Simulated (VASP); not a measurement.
# A slab model of the (0 0 1) face of CaSb2

Aim: model the (0 0 1) face of CaSb2 by a slab and find how far its highest filled level lies below the vacuum. The start is a computed cell from the Materials Project.

Program: VASP 6.6.1. Level of theory: LDA; plane waves and PAW (Sb, Ca_pv). Results are calculated unless marked as measured.

## 1. The structure

The cell holds 8 atoms: 6 Sb and 2 Ca. Cell: a = 4.271 Å, b = 4.697 Å, c = 24.111 Å, α = 90.0°, β = 90.0°, γ = 90.0°. It derives from CaSb2. The (0 0 1) slab of CaSb2, cut from the database cell. Vacuum lies along c.

## 2. Surface relaxation

The free atoms relax, while those held by selective dynamics keep their cut positions.

Contents of INCAR:

```
SYSTEM = CaSb3
PREC = Normal
ENCUT = 300
EDIFF = 1E-05
NELM = 120
ISMEAR = 0
SIGMA = 0.05
LREAL = .FALSE.
ALGO = Fast
GGA = CA
NBANDS = 31
LORBIT = 11
LWAVE = .FALSE.
LCHARG = .FALSE.
NCORE = 2
IBRION = 2
NSW = 40
ISIF = 2
EDIFFG = -0.03
POTIM = 0.4
MAXMIX = 40
IDIPOL = 3
LDIPOL = .TRUE.
DIPOL = 0.5 0.5 0.5
```

Contents of POSCAR:

```
CaSb3
1.0
    4.2708039100      0.0000000000      0.0000000000
    0.0000000000      4.6967320623      0.0000000000
    0.0000000000      0.0000000000     24.1108347405
Sb Ca
6 2
Selective dynamics
Direct
    0.2500000000      0.7759560500      0.3110634700  F F F
    0.7500000000      0.3599120300      0.3252285500  F F F
    0.2500000000      0.3524509500      0.4574564600  F F F
    0.7500000000      0.3513511600      0.5425435400  T T T
    0.2500000000      0.3438900800      0.6747714500  T T T
    0.7500000000      0.9278460600      0.6889365300  T T T
    0.7500000000      0.8528806800      0.4228147900  F F F
    0.2500000000      0.8509214300      0.5771852100  T T T
```

Contents of KPOINTS:

```
Automatic mesh
0
Gamma
4 3 1
0 0 0
```

Potentials, in the order of the species: Sb and Ca_pv (LDA family, release 64).

Command:

```
mpirun -np 2 vasp_std
```

Output:

```text
[banner, memory and clock lines left out]
running    2 mpi-ranks, on    1 nodes
 distrk:  each k-point on    2 cores,    1 groups
 distr:  one band on    2 cores,    1 groups

 POSCAR found type information on POSCAR SbCa
 POSCAR found :  2 types and       8 ions
 LDA part: xc-table for (Slater(with rela. corr.)+CA(PZ))
 , standard interpolation
 POSCAR, INCAR and KPOINTS ok, starting setup
 FFT: planning ... GRIDC
 FFT: planning ... GRID_SOFT
 FFT: planning ... GRID
 WAVECAR not read
 entering main loop
       N       E                     dE             d eps       ncg     rms          rms(c)
DAV:   1     0.366646674346E+03    0.36665E+03   -0.11579E+04   470   0.101E+03
DAV:   2     0.323678919265E+02   -0.33428E+03   -0.32602E+03   380   0.331E+02
DAV:   3    -0.319502286439E+02   -0.64318E+02   -0.62570E+02   608   0.141E+02
DAV:   4    -0.358905472033E+02   -0.39403E+01   -0.38956E+01   552   0.380E+01
DAV:   5    -0.360413195997E+02   -0.15077E+00   -0.15027E+00   584   0.820E+00    0.562E+00
RMM:   6    -0.358339163729E+02    0.20740E+00   -0.68840E-01   564   0.466E+00    0.329E+00
RMM:   7    -0.358033326569E+02    0.30584E-01   -0.24196E-01   536   0.239E+00    0.624E-01
RMM:   8    -0.358022802785E+02    0.10524E-02   -0.54017E-02   606   0.134E+00    0.187E-01
RMM:   9    -0.358174152549E+02   -0.15135E-01   -0.15919E-02   593   0.714E-01    0.438E-01
RMM:  10    -0.358014493662E+02    0.15966E-01   -0.52362E-03   593   0.457E-01    0.956E-02
RMM:  11    -0.358018975522E+02   -0.44819E-03   -0.17556E-03   610   0.233E-01    0.376E-02
RMM:  12    -0.358020886100E+02   -0.19106E-03   -0.41182E-04   574   0.121E-01    0.140E-02
RMM:  13    -0.358022864652E+02   -0.19786E-03   -0.23662E-04   554   0.727E-02    0.103E-02
RMM:  14    -0.358024657827E+02   -0.17932E-03   -0.72341E-05   413   0.452E-02    0.574E-03
RMM:  15    -0.358025451652E+02   -0.79383E-04   -0.42798E-05   384   0.407E-02    0.308E-03
WARNING in EDDRMM: call to ZHEGV failed, returncode =   6  3     18
RMM:  16    -0.358025799594E+02   -0.34794E-04   -0.26417E-05   310   0.387E-02    0.239E-03
RMM:  17    -0.358026144961E+02   -0.34537E-04   -0.23250E-05   302   0.420E-02    0.163E-03
RMM:  18    -0.358026440541E+02   -0.29558E-04   -0.14251E-05   302   0.364E-02    0.110E-03
RMM:  19    -0.358026681101E+02   -0.24056E-04   -0.89710E-06   268   0.275E-02    0.831E-04
RMM:  20    -0.358026815588E+02   -0.13449E-04   -0.11696E-05   279   0.263E-02    0.652E-04
RMM:  21    -0.358026874918E+02   -0.59330E-05   -0.55456E-06   242   0.179E-02
   1 F= -.35802687E+02 E0= -.35797453E+02  d E =-.358027E+02
 curvature:   0.00 expect dE= 0.000E+00 dE for cont linesearch  0.000E+00
 trial: gam= 0.00000 g(F)=  0.139E-01 g(S)=  0.000E+00 ort = 0.000E+00 (trialstep = 0.100E+01)
 search vector abs. value=  0.139E-01
 bond charge predicted
       N       E                     dE             d eps       ncg     rms          rms(c)
DAV:   1    -0.358141720688E+02   -0.11491E-01   -0.17629E-01   512   0.219E+00    0.138E-01
RMM:   2    -0.358144298933E+02   -0.25782E-03   -0.11456E-02   573   0.556E-01    0.425E-02
RMM:   3    -0.358149272987E+02   -0.49741E-03   -0.15622E-03   571   0.231E-01    0.172E-02
RMM:   4    -0.358151575006E+02   -0.23020E-03   -0.37179E-04   569   0.113E-01    0.132E-02
RMM:   5    -0.358152287564E+02   -0.71256E-04   -0.81467E-05   484   0.523E-02    0.804E-03
RMM:   6    -0.358152664601E+02   -0.37704E-04   -0.32637E-05   354   0.394E-02    0.393E-03
RMM:   7    -0.358152672530E+02   -0.79291E-06   -0.15596E-05   289   0.333E-02
   2 F= -.35815267E+02 E0= -.35809869E+02  d E =-.125798E-01
[... from here on, the cycles between the ionic steps are left out ...]
   3 F= -.35835256E+02 E0= -.35829480E+02  d E =-.325681E-01
   4 F= -.35835699E+02 E0= -.35829872E+02  d E =-.330115E-01
   5 F= -.35845648E+02 E0= -.35839856E+02  d E =-.994904E-02
   6 F= -.35871003E+02 E0= -.35865330E+02  d E =-.353037E-01
   7 F= -.35899305E+02 E0= -.35894330E+02  d E =-.636059E-01
   8 F= -.35919138E+02 E0= -.35914450E+02  d E =-.198328E-01
[...]
WARNING in EDDRMM: call to ZHEGV failed, returncode =   8  4     13
   9 F= -.35941242E+02 E0= -.35936545E+02  d E =-.419373E-01
  10 F= -.35923426E+02 E0= -.35919209E+02  d E =-.241215E-01
[...]
WARNING in EDDRMM: call to ZHEGV failed, returncode =   6  3     14
  11 F= -.35944928E+02 E0= -.35940288E+02  d E =-.456235E-01
  12 F= -.35957434E+02 E0= -.35953086E+02  d E =-.125051E-01
  13 F= -.35958038E+02 E0= -.35953790E+02  d E =-.131096E-01
  14 F= -.35960164E+02 E0= -.35955790E+02  d E =-.212606E-02
  15 F= -.35960224E+02 E0= -.35955831E+02  d E =-.218591E-02
  16 F= -.35961091E+02 E0= -.35956667E+02  d E =-.867385E-03
  17 F= -.35961260E+02 E0= -.35956823E+02  d E =-.103564E-02
  18 F= -.35961246E+02 E0= -.35956782E+02  d E =-.102193E-02
  19 F= -.35961310E+02 E0= -.35956864E+02  d E =-.108626E-02
[...]
WARNING in EDDRMM: call to ZHEGV failed, returncode =   8  4     23
  20 F= -.35962126E+02 E0= -.35957713E+02  d E =-.815383E-03
  21 F= -.35962880E+02 E0= -.35958535E+02  d E =-.156953E-02
  22 F= -.35963366E+02 E0= -.35959103E+02  d E =-.486698E-03
  23 F= -.35963781E+02 E0= -.35959658E+02  d E =-.901641E-03
  24 F= -.35964317E+02 E0= -.35960267E+02  d E =-.535563E-03
  25 F= -.35965488E+02 E0= -.35961655E+02  d E =-.170665E-02
  26 F= -.35967183E+02 E0= -.35963757E+02  d E =-.340147E-02
  27 F= -.35967182E+02 E0= -.35963862E+02  d E =-.340087E-02
  28 F= -.35967636E+02 E0= -.35964382E+02  d E =-.385486E-02
  29 F= -.35968744E+02 E0= -.35965472E+02  d E =-.110798E-02
  30 F= -.35968708E+02 E0= -.35965441E+02  d E =-.107209E-02
  31 F= -.35968774E+02 E0= -.35965492E+02  d E =-.661178E-04
  32 F= -.35969440E+02 E0= -.35966110E+02  d E =-.732232E-03
  33 F= -.35969522E+02 E0= -.35966210E+02  d E =-.814016E-03
  34 F= -.35969948E+02 E0= -.35966622E+02  d E =-.425247E-03
 trial-energy change:   -0.000425  1 .order   -0.000427   -0.000557   -0.000297
 step:   3.0788(harm=  3.0788)  dis= 0.00490  next Energy=   -35.970118 (dE=-0.596E-03)
 bond charge predicted
       N       E                     dE             d eps       ncg     rms          rms(c)
DAV:   1    -0.359685416534E+02    0.13995E-02   -0.21489E-01   578   0.401E+00    0.713E-02
RMM:   2    -0.359699090838E+02   -0.13674E-02   -0.14736E-02   570   0.536E-01    0.305E-02
RMM:   3    -0.359701584495E+02   -0.24937E-03   -0.21050E-03   516   0.223E-01    0.676E-03
RMM:   4    -0.359701995047E+02   -0.41055E-04   -0.29303E-04   437   0.836E-02    0.547E-03
RMM:   5    -0.359702127132E+02   -0.13209E-04   -0.99091E-05   336   0.537E-02    0.277E-03
RMM:   6    -0.359702138230E+02   -0.11098E-05   -0.19028E-05   306   0.393E-02
  35 F= -.35970214E+02 E0= -.35966870E+02  d E =-.691543E-03
 curvature:  -8.60 expect dE=-0.450E-03 dE for cont linesearch -0.242E-04
 trial: gam=-0.14295 g(F)=  0.524E-04 g(S)=  0.000E+00 ort = 0.780E-04 (trialstep = 0.177E+01)
 search vector abs. value=  0.743E-04
 reached required accuracy - stopping structural energy minimisation
```

Run time: 4.7 min. Hardware: 2 MPI ranks of AMD EPYC 7R43, shared host; peak memory 0.27 GiB; 9.4 min of CPU time.

Lines that name or quote the potential files are left out of all logs, and their timing lines are given in words.

OUTCAR, selected parts (step 2):

```text
ion  position               nearest neighbor table
   1  0.250  0.776  0.311-   2 2.91   2 2.91   7 3.46   7 3.46   2 3.49   2 3.49
   2  0.750  0.360  0.325-   1 2.91   1 2.91   7 3.30   7 3.35   1 3.49   1 3.49
   3  0.250  0.352  0.457-   4 2.96   4 2.96   7 3.28   7 3.28   7 3.28   7 3.28   8 3.72   8 3.73

  LATTYP: Found a simple orthorhombic cell.
 ALAT       =     4.2708039100
 B/A-ratio  =     1.0997302057
 C/A-ratio  =     5.6455026381

 Subroutine GETGRP returns: Found  4 space group operations
 (whereof  1 operations were pure point group operations)

The static configuration has the point symmetry C_1 .
 The point group associated with its full space group is C_2h.

 Found      6 irreducible k-points:

   k-points           NKPTS =      6   k-points in BZ     NKDIM =      6   number of bands    NBANDS=     31

   dimension x,y,z NGX =    18 NGY =   20 NGZ =  108
   dimension x,y,z NGXF=    36 NGYF=   40 NGZF=  216

   ENCUT  =  300.0 eV  22.05 Ry    4.70 a.u.   6.03  6.63 34.05*2*pi/ulx,y,z

   NELECT =      46.0000    total number of electrons

 k-points in reciprocal lattice and weights: Automatic mesh
   0.00000000  0.00000000  0.00000000       0.083
   0.25000000  0.00000000  0.00000000       0.167
   0.50000000  0.00000000  0.00000000       0.083
   0.00000000  0.33333333  0.00000000       0.167
   0.25000000  0.33333333  0.00000000       0.333
   0.50000000  0.33333333  0.00000000       0.167

 dipolmoment           0.000000      0.000000     -0.013206 electrons x Angstroem

 average (electrostatic) potential at core
       1 -92.7971       2 -92.9862       3 -93.0004       4 -93.1556       5 -93.0983
       6 -92.9396       7 -50.1521       8 -49.9003

 E-fermi :   0.3529

 k-point     1 :       0.0000    0.0000    0.0000
  band No.  band energies     occupation
    ...
     18      -1.7707      2.00000
     19      -1.6984      2.00000
     20      -1.4801      2.00000
     21      -0.5239      2.00000
     22       0.0045      2.00000
     23       0.3779      0.47988
     24       0.9835      0.00000
     25       1.7590      0.00000
     26       1.8155      0.00000
     27       2.1033      0.00000
    ...

 k-point     2 :       0.2500    0.0000    0.0000
  band No.  band energies     occupation
    ...
     18      -1.5389      2.00000
     19      -1.4134      2.00000
     20      -1.3217      2.00000
     21      -1.0212      2.00000
     22      -0.1859      2.00000
     23       0.4044      0.14543
     24       0.5429      0.00000
     25       1.6297      0.00000
     26       1.7902      0.00000
     27       2.0548      0.00000
    ...

 k-point     3 :       0.5000    0.0000    0.0000
  band No.  band energies     occupation
    ...
     20      -0.8244      2.00000
     21      -0.7274      2.00000
     22      -0.4286      2.00000
     23      -0.0598      2.00000
     24      -0.0138      2.00000
     25       0.7580      0.00000
     26       0.8581      0.00000
     27       1.3467      0.00000
     28       1.3918      0.00000
     29       2.0146      0.00000
    ...

  Total       -5.5566032     -5.4269138     -1.3413811      0.0000000     -0.2047423      0.0000000
  in kB      -18.4078178    -17.9781848     -4.4437039      0.0000000     -0.6782668      0.0000000
  external PRESSURE =     -13.6099021 kB  Pullay stress =       0.0000000 kB

  energy-cutoff  :      300.00
  volume of cell :      483.63
      direct lattice vectors                 reciprocal lattice vectors
     4.270803910  0.000000000  0.000000000     0.234147955  0.000000000  0.000000000
     0.000000000  4.696732062  0.000000000     0.000000000  0.212913998  0.000000000
     0.000000000  0.000000000 24.110834740     0.000000000  0.000000000  0.041475130

 POSITION                                       TOTAL-FORCE (eV/Angst)
 -----------------------------------------------------------------------------------
      1.06770      3.64446      7.50000         0.000000     -0.312029      0.345005
      3.20310      1.69041      7.84153         0.000000      0.364084      0.061475
      1.06770      1.65537     11.02966         0.000000     -0.101568     -0.334899
      3.20310      1.33847     13.08761         0.000000      0.012224      0.008990
      1.06770      1.36462     15.87255         0.000000      0.006502      0.000701
      3.20310      4.15567     16.14323         0.000000     -0.022316     -0.009942
      3.20310      4.00575     10.19442         0.000000      0.065009     -0.089919
      1.06770      3.72597     13.55636         0.000000     -0.011907      0.018588
 -----------------------------------------------------------------------------------
    total drift:                               -0.000000      0.002147     -0.000888

  FREE ENERGIE OF THE ION-ELECTRON SYSTEM (eV)
  ---------------------------------------------------
  free  energy   TOTEN  =       -35.9702138230 eV

  energy  without entropy=      -35.9635254782  energy(sigma->0) =      -35.96686965

 reached required accuracy - stopping structural energy minimisation

 vacuum level on the upper side and lower side of the slab         5.175         5.283

 total charge
# of ion       s       p       d       tot
------------------------------------------
    1        1.222   1.152   0.024   2.399
    2        1.216   1.158   0.027   2.400
    3        1.188   1.260   0.027   2.475
    4        1.211   1.217   0.036   2.464
    5        1.215   1.175   0.030   2.420
    6        1.221   1.168   0.027   2.417
    7        0.206   6.136   0.485   6.827
    8        0.212   6.151   0.577   6.940
--------------------------------------------------
tot          7.692  19.418   1.233  28.343

[... 3 further parts left out ...]
```

The run keeps the 2 symmetry operations of its start, so it cannot find a distortion of lower symmetry.

The steps of the relaxation (22 of 35):

| step | energy less that of the first step (eV) | largest force (eV/Å) |
| --- | --- | --- |
| 1 | 0.0000 | 0.4268 |
| 3 | -0.0326 | 0.2220 |
| 4 | -0.0330 | 0.2707 |
| 6 | -0.0683 | 0.1880 |
| 7 | -0.0966 | 0.3400 |
| 9 | -0.1386 | 0.1670 |
| 11 | -0.1422 | 0.2136 |
| 12 | -0.1547 | 0.0881 |
| 14 | -0.1575 | 0.0450 |
| 16 | -0.1584 | 0.0333 |
| 17 | -0.1586 | 0.0341 |
| 19 | -0.1586 | 0.0411 |
| 20 | -0.1594 | 0.0352 |
| 22 | -0.1607 | 0.0367 |
| 24 | -0.1616 | 0.0468 |
| 25 | -0.1628 | 0.0508 |
| 27 | -0.1645 | 0.1068 |
| 29 | -0.1661 | 0.0473 |
| 30 | -0.1660 | 0.0412 |
| 32 | -0.1668 | 0.0716 |
| 33 | -0.1668 | 0.0731 |
| 35 | -0.1675 | 0.0244 |

The atoms that moved most (Å):

| atom | dx | dy | dz | length |
| --- | --- | --- | --- | --- |
| Sb6 | 0.000 | -0.202 | -0.468 | 0.509 |
| Sb5 | 0.000 | -0.251 | -0.397 | 0.469 |
| Ca8 | 0.000 | -0.271 | -0.360 | 0.450 |
| Sb4 | 0.000 | -0.312 | 0.006 | 0.312 |

Final coordinates:

```
Sb Ca
1.0
     4.27080    0.00000    0.00000
     0.00000    4.69673    0.00000
     0.00000    0.00000   24.11083
Sb Ca
6 2
Direct
  0.25000 0.77596 0.31106
  0.75000 0.35991 0.32523
  0.25000 0.35245 0.45746
  0.75000 0.28498 0.54281
  0.25000 0.29055 0.65832
  0.75000 0.88480 0.66954
  0.75000 0.85288 0.42281
  0.25000 0.79331 0.56225
```

Numbers from this step:

```
electronic cycles                               : 278
electrons                                       : 46
free energy (TOTEN)                             : -35.97 eV
energy at zero smearing                         : -35.97 eV
Fermi energy                                    : 0.3529 eV
labelled metallic, from the levels on this mesh : yes
dipole moment                                   : 0, 0, -0.01321 e·Å
```

The run ended after 35 ionic steps, 0.168 eV below its first step, once the forces on the free atoms met EDIFFG = -0.03.

Only the dipole across the slab is computed (IDIPOL = 3); zeros along the plane are no results.

(Part 1 of 2 ends here.)

[Lines on the potential files, build, host, timing and source positions are cut from VASP's logs without a mark.]

[Logs are printed without paths, hosts, clocks, repeated set-up lines and the standing remarks that a program may print on its own settings, such as how far it seeks lower states.]

[Hosts, paths, dates, database ids (printed as entryN), source tags and the programs' standing remarks are cut or masked in the printed files.]

[In band tables of VASP the shares of atoms and orbitals are scaled to a sum of 1 inside the atoms' spheres.]

[Runs that stopped without an error message from VASP are left out.]
